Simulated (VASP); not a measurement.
# Ti3GeC2 (P6_3/mmc) in VASP: single point with PBEsol

Aim: the single point of Ti3GeC2 with PBEsol.

All numbers are computed with VASP 6.6.1; they aren't measurements. Logs are shortened: lines on timing, memory, paths and dates and some standing lists are left out, and cuts for length are marked.

## Step 1: The cell of the first run

The structure is hexagonal, space group P6_3/mmc (No. 194). Conventional cell: a = 3.064 Å, b = 3.064 Å, c = 17.721 Å, α = 90.00°, β = 90.00°, γ = 120.00°. Ti (site symmetry 3m) has 3 C at 2.07 Å within 2.7 Å. Ti (site symmetry -3m) has 6 C at 2.18 Å within 2.9 Å. Within 3.6 Å of Ge (site symmetry -6m2) lie 6 Ti at 2.73 Å and 6 Ge at 3.06 Å. Within 2.7 Å of C (site symmetry 3m) lie 6 Ti at 2.07 to 2.18 Å.

## Step 2: Single point, PBEsol

The input, INCAR:

```
SYSTEM = Ti3GeC2
ALGO = Normal
EDIFF = 1E-6
ENCUT = 520
GGA = PS
ISIF = 2
ISMEAR = 0
LASPH = .TRUE.
LCHARG = .FALSE.
LREAL = .FALSE.
LWAVE = .FALSE.
NBANDS = 70
NELM = 100
PREC = Accurate
SIGMA = 0.1
```

The input, KPOINTS:

```
k-points
0
G
  15 15 2
  0 0 0
```

The input, POSCAR:

```
Ti3GeC2
1.0
    3.0639207221      0.0000000000      0.0000000000
   -1.5319603611      2.6534331806      0.0000000000
    0.0000000000      0.0000000000     17.7205657061
Ti Ge C
6 2 4
Direct
    0.6666666667      0.3333333333      0.8674570385
    0.3333333333      0.6666666667      0.1325429615
    0.3333333333      0.6666666667      0.3674570385
    0.6666666667      0.3333333333      0.6325429615
    0.0000000000      0.0000000000      0.0000000000
    0.0000000000      0.0000000000      0.5000000000
    0.0000000000      0.0000000000      0.7500000000
    0.0000000000      0.0000000000      0.2500000000
    0.6666666667      0.3333333333      0.4284768512
    0.3333333333      0.6666666667      0.5715231488
    0.3333333333      0.6666666667      0.9284768512
    0.6666666667      0.3333333333      0.0715231488
```

Potentials or basis: VASP PAW PBE potentials, release 64 (Ti_sv, Ge_d, C).

Launch:

```sh
cat potpaw_PBE.64/Ti_sv/POTCAR potpaw_PBE.64/Ge_d/POTCAR potpaw_PBE.64/C/POTCAR > POTCAR
mpirun -np 1 vasp_std > vasp.out
```

OUTCAR:

```text
SYSTEM = Ti3GeC2
   EDIFF = 1E-6
   ENCUT = 520
   GGA = PS
   ISIF = 2
   ISMEAR = 0
   LASPH = .TRUE.
   LREAL = .FALSE.
   NELM = 100
   PREC = Accurate

 ion  position               nearest neighbor table
   1  0.667  0.333  0.867-  11 2.07  11 2.07  11 2.07   7 2.73   7 2.73   7 2.73
   2  0.333  0.667  0.133-  12 2.07  12 2.07  12 2.07   8 2.73   8 2.73   8 2.73
   3  0.333  0.667  0.367-   9 2.07   9 2.07   9 2.07   8 2.73   8 2.73   8 2.73
   4  0.667  0.333  0.633-  10 2.07  10 2.07  10 2.07   7 2.73   7 2.73   7 2.73
   5  0.000  0.000  0.000-  11 2.18  12 2.18  12 2.18  11 2.18  12 2.18  11 2.18
   6  0.000  0.000  0.500-   9 2.18  10 2.18   9 2.18  10 2.18   9 2.18  10 2.18
   7  0.000  0.000  0.750-   1 2.73   4 2.73   1 2.73   4 2.73   1 2.73   4 2.73
   8  0.000  0.000  0.250-   2 2.73   3 2.73   2 2.73   3 2.73   2 2.73   3 2.73
   9  0.667  0.333  0.428-   3 2.07   3 2.07   3 2.07   6 2.18   6 2.18   6 2.18
  10  0.333  0.667  0.572-   4 2.07   4 2.07   4 2.07   6 2.18   6 2.18   6 2.18
  11  0.333  0.667  0.928-   1 2.07   1 2.07   1 2.07   5 2.18   5 2.18   5 2.18
  12  0.667  0.333  0.072-   2 2.07   2 2.07   2 2.07   5 2.18   5 2.18   5 2.18

  LATTYP: Found a hexagonal cell.
 ALAT       =     3.0639207221
 C/A-ratio  =     5.7836240926

  Lattice vectors:

 A1 = (   3.0639207221,   0.0000000000,   0.0000000000)
 A2 = (  -1.5319603611,   2.6534331806,   0.0000000000)
 A3 = (   0.0000000000,   0.0000000000,  17.7205657061)

Analysis of symmetry for initial positions (statically):
=====================================================================
 Subroutine PRICEL returns:
 Original cell was already a primitive cell.

 Routine SETGRP: Setting up the symmetry group for a
 hexagonal supercell.

 Subroutine GETGRP returns: Found 24 space group operations
 (whereof 12 operations were pure point group operations)
 out of a pool of 24 trial point group operations.

The static configuration has the point symmetry D_3d.
 The point group associated with its full space group is D_6h.

Analysis of symmetry for dynamics (positions and initial velocities):
=====================================================================
 Subroutine PRICEL returns:
 Original cell was already a primitive cell.

 Routine SETGRP: Setting up the symmetry group for a
 hexagonal supercell.

 Subroutine GETGRP returns: Found 24 space group operations
 (whereof 12 operations were pure point group operations)
 out of a pool of 24 trial point group operations.

The dynamic configuration has the point symmetry D_3d.
 The point group associated with its full space group is D_6h.

 Subroutine INISYM returns: Found 24 space group operations
 (whereof 12 operations are pure point group operations),
 and found     1 'primitive' translations

----------------------------------------------------------------------------------------

                                     Primitive cell

  volume of cell :     144.0666

  direct lattice vectors                    reciprocal lattice vectors
     3.063920722  0.000000000  0.000000000     0.326379202  0.188435120  0.000000000
    -1.531960361  2.653433181  0.000000000     0.000000000  0.376870240  0.000000000
     0.000000000  0.000000000 17.720565706     0.000000000  0.000000000  0.056431607

  length of vectors
     3.063920722  3.063920722 17.720565706     0.376870240  0.376870240  0.056431607

  position of ions in fractional coordinates (direct lattice)
     0.666666667  0.333333333  0.867457038
     0.333333333  0.666666667  0.132542962
     0.333333333  0.666666667  0.367457038
     0.666666667  0.333333333  0.632542962
     0.000000000  0.000000000  0.000000000
     0.000000000  0.000000000  0.500000000
     0.000000000  0.000000000  0.750000000
     0.000000000  0.000000000  0.250000000
     0.666666667  0.333333333  0.428476851
     0.333333333  0.666666667  0.571523149
     0.333333333  0.666666667  0.928476851
     0.666666667  0.333333333  0.071523149

  ion indices of the primitive-cell ions
   primitive index   ion index
                 1           1
                 2           2
                 3           3
                 4           4
                 5           5
                 6           6
                 7           7
                 8           8
                 9           9
                10          10
                11          11
                12          12

----------------------------------------------------------------------------------------

 KPOINTS: k-points

Automatic generation of k-mesh.
 Grid dimensions read from file:
 generate k-points for:   15   15    2

 Generating k-lattice:

  Cartesian coordinates                     Fractional coordinates (reciprocal lattice)
     0.021758613  0.012562341  0.000000000     0.066666667  0.000000000  0.000000000
     0.000000000  0.025124683  0.000000000     0.000000000  0.066666667  0.000000000
     0.000000000  0.000000000  0.028215804     0.000000000  0.000000000  0.500000000

  Length of vectors
     0.025124683  0.025124683  0.028215804

  Shift w.r.t. Gamma in fractional coordinates (k-lattice)
     0.000000000  0.000000000  0.000000000

 Subroutine IBZKPT returns following result:
 ===========================================

 Found     54 irreducible k-points:

 Following reciprocal coordinates:
            Coordinates               Weight
  0.000000  0.000000  0.000000      1.000000
  0.066667  0.000000  0.000000      6.000000
  0.133333  0.000000  0.000000      6.000000
  0.200000  0.000000  0.000000      6.000000
  0.266667  0.000000  0.000000      6.000000
  0.333333  0.000000  0.000000      6.000000
[... 16 lines left out ...]
  0.333333  0.200000  0.000000     12.000000
  0.400000  0.200000  0.000000      6.000000
 [... further k-points ...]
   k-points           NKPTS =     54   k-points in BZ     NKDIM =     54   number of bands    NBANDS=     70
   number of dos      NEDOS =    301   number of ions     NIONS =     12
   total plane-waves  NPLWV =  80640
   dimension x,y,z NGX =    24 NGY =   24 NGZ =  140
   dimension x,y,z NGXF=    48 NGYF=   48 NGZF=  280
   ions per type =               6   2   4
   NGX,Y,Z   is equivalent  to a cutoff of  13.02, 13.02, 13.13 a.u.
   NGXF,Y,Z  is equivalent  to a cutoff of  26.04, 26.04, 26.27 a.u.
 SYSTEM =  Ti3GeC2
   PREC   = accura    normal or accurate (medium, high low for compatibility)
   ISTART =      0    job   : 0-new  1-cont  2-samecut
   ICHARG =      2    charge: 1-file 2-atom 10-const
   ISPIN  =      1    spin polarized calculation?
   LNONCOLLINEAR =      F non collinear calculations
   LSORBIT =      F    spin-orbit coupling
   LASPH  =      T    aspherical Exc in radial PAW
   ENCUT  =  520.0 eV  38.22 Ry    6.18 a.u.   5.70  5.70 32.95*2*pi/ulx,y,z
   NELM   =    100;   NELMIN=  2; NELMDL= -5     # of ELM steps
   EDIFF  = 0.1E-05   stopping-criterion for ELM
   LREAL  =      F    real-space projection
   EDIFFG = 0.1E-04   stopping-criterion for IOM
   NSW    =      0    number of steps for IOM
   IBRION =     -1    ionic relax: 0-MD 1-quasi-New 2-CG
   NFREE  =      0    steps in history (QN), initial steepest desc. (CG)
   ISIF   =      2    stress and relaxation
   ISYM   =      2    0-nonsym 1-usesym 2-fastsym
   POTIM  = 0.5000    time-step for ionic-motion
   TEBEG  =    0.0;   TEEND  =   0.0 temperature during run
   PSTRESS=    0.0 pullay stress
   NELECT =     116.0000    total number of electrons
   NUPDOWN=      -1.0000    fix difference up-down
   EMIN   =  10.00;   EMAX   =-10.00  energy-range for DOS
   EFERMI =   0.00;   METHOD = LEGACY
   ISMEAR =     0;   SIGMA  =   0.10  broadening in eV -4-tet -1-fermi 0-gaus
   EFERMI_NEDOS =   21; number of points for ismear=-14 and -15
   IALGO  =     38    algorithm
   IMIX   =      4    mixing-type and parameters
     AMIX     =   0.40;   BMIX     =  1.00
     AMIX_MAG =   1.60;   BMIX_MAG =  1.00
  volume/ion in A,a.u.               =      12.01        81.02
  Fermi-wavevector in a.u.,A,eV,Ry     =   1.523023  2.878096 31.560053  2.319598
  Thomas-Fermi vector in A             =   2.631523
   LORBIT       =      0    0 simple, 1 ext, 2 COOP (PROOUT), +10 PAW based schemes
   GGA     = PS    functional components
   LHFCALC =     F    Hartree Fock is set to
   AEXX    =    0.0000 exact exchange contribution
   IVDW    =     0    specifies the selected vdW correction
   LEPSILON=     F    determine dielectric tensor
   LRPA    =     F    only Hartree local field effects (RPA)
 non-spin polarized calculation
 Gauss-broadening in eV      SIGMA  =   0.10
  energy-cutoff  :      520.00
  volume of cell :      144.07
 maximum number of plane-waves:      3902
 NGX is ok and might be reduce to    24
   NGX = 11   NGY = 11   NGZ = 65

 number of electron     115.9999951 magnetization

 Free energy of the ion-electron system (eV)
  ---------------------------------------------------
  ext. energy  EPLUGINS =         0.00000000
  ---------------------------------------------------
  free energy    TOTEN  =      -109.68756129 eV

  energy without entropy =     -109.66696028  energy(sigma->0) =     -109.67726078

 E-fermi :   9.3099     XC(G=0): -12.5574

 val. band max:        9.2946843049   @ k =   0.2667   0.2667   0.0000
 cond. band min:       9.3143882802   @ k =   0.1333   0.0667   0.0000
 fundamental gap:      0.0197039753
 Fermi energy:         9.3098545557

 k-point     1 :       0.0000    0.0000    0.0000
  band No.  band energies     occupation
      1     -47.2535      2.00000
      2     -47.2533      2.00000
      3     -47.2388      2.00000
      4     -47.2385      2.00000
      5     -47.1135      2.00000
      6     -47.1134      2.00000
[... 62 lines left out ...]
     69      11.8491      0.00000
     70      11.8990      0.00000

 k-point     2 :       0.0667    0.0000    0.0000
  band No.  band energies     occupation
      1     -47.2509      2.00000
      2     -47.2506      2.00000
      3     -47.2367      2.00000
      4     -47.2364      2.00000
      5     -47.1118      2.00000
      6     -47.1118      2.00000
[... 62 lines left out ...]
     69      11.8076      0.00000
     70      11.8643      0.00000

 k-point     3 :       0.1333    0.0000    0.0000
  band No.  band energies     occupation
      1     -47.2434      2.00000
      2     -47.2431      2.00000
      3     -47.2306      2.00000
      4     -47.2304      2.00000
      5     -47.1072      2.00000
      6     -47.1072      2.00000
[... 1522 lines left out ...]
     69      12.1164      0.00000
     70      12.1465      0.00000

 k-point    24 :       0.4000    0.2000    0.0000
  band No.  band energies     occupation
      1     -47.1860      2.00000
      2     -47.1858      2.00000
      3     -47.1853      2.00000
      4     -47.1851      2.00000
      5     -47.0738      2.00000
      6     -47.0738      2.00000
[... 62 lines left out ...]
     69      12.0261      0.00000
     70      12.1642      0.00000

 [... further k-points ...]
[... 5 lines left out ...]
  --------------------------------------------------------------------------------------
  -------------------------------------------------------------------------------------
  Total        0.1368906      0.1368906      0.1230671     -0.0000000      0.0000000      0.0000000
  in kB        1.5223725      1.5223725      1.3686398     -0.0000000      0.0000000      0.0000000
  external PRESSURE =       1.4711282 kB  Pullay stress =       0.0000000 kB

 VOLUME and BASIS-vectors are now :
 -----------------------------------------------------------------------------
  energy-cutoff  :      520.00
  volume of cell :      144.07
      direct lattice vectors                 reciprocal lattice vectors
     3.063920722  0.000000000  0.000000000     0.326379202  0.188435120  0.000000000
    -1.531960361  2.653433181  0.000000000     0.000000000  0.376870240  0.000000000
     0.000000000  0.000000000 17.720565706     0.000000000  0.000000000  0.056431607

 POSITION                                       TOTAL-FORCE (eV/Angst)
 -----------------------------------------------------------------------------------
      1.53196      0.88448     15.37183         0.000000     -0.000000     -0.013000
     -0.00000      1.76896      2.34874        -0.000000      0.000000      0.013000
     -0.00000      1.76896      6.51155        -0.000000      0.000000     -0.013000
      1.53196      0.88448     11.20902         0.000000     -0.000000      0.013000
      0.00000      0.00000      0.00000         0.000000     -0.000000     -0.000000
      0.00000      0.00000      8.86028         0.000000     -0.000000     -0.000000
      0.00000      0.00000     13.29042        -0.000000     -0.000000     -0.000000
      0.00000      0.00000      4.43014         0.000000     -0.000000     -0.000000
      1.53196      0.88448      7.59285         0.000000      0.000000     -0.001701
     -0.00000      1.76896     10.12771        -0.000000     -0.000000      0.001701
     -0.00000      1.76896     16.45314        -0.000000     -0.000000     -0.001701
      1.53196      0.88448      1.26743         0.000000      0.000000      0.001701
 -----------------------------------------------------------------------------------
    total drift:                               -0.000000      0.000000      0.000000

  FREE ENERGIE OF THE ION-ELECTRON SYSTEM (eV)
  ---------------------------------------------------
  free  energy   TOTEN  =      -109.6875612854 eV

  energy  without entropy=     -109.6669602836  energy(sigma->0) =     -109.67726078
```

Run time: 12 min. Hardware: 1 thread of Intel Xeon Platinum 8488C (Sapphire Rapids), shared host; peak memory 0.54 GiB.

What came out:

```yaml
Free_energy: -109.6876 eV
Pressure: 0.1 GPa
Largest_force: 0.013 eV/Å
Band_gap_on_the_k_mesh: zero (band 58 reaches 9.78 eV, above the bottom of band 59 at 8.85 eV)
```

Forces on the atoms (eV/Å):
```
Ti   0.000  0.000 -0.013
Ti   0.000  0.000  0.013
Ti   0.000  0.000 -0.013
Ti   0.000  0.000  0.013
Ti   0.000  0.000  0.000
Ti   0.000  0.000  0.000
Ge   0.000  0.000  0.000
Ge   0.000  0.000  0.000
C    0.000  0.000 -0.002
C    0.000  0.000  0.002
C    0.000  0.000 -0.002
C    0.000  0.000  0.002
```

Caveat: the PAW data sets were made with another functional, which shifts forces and pressure a little.
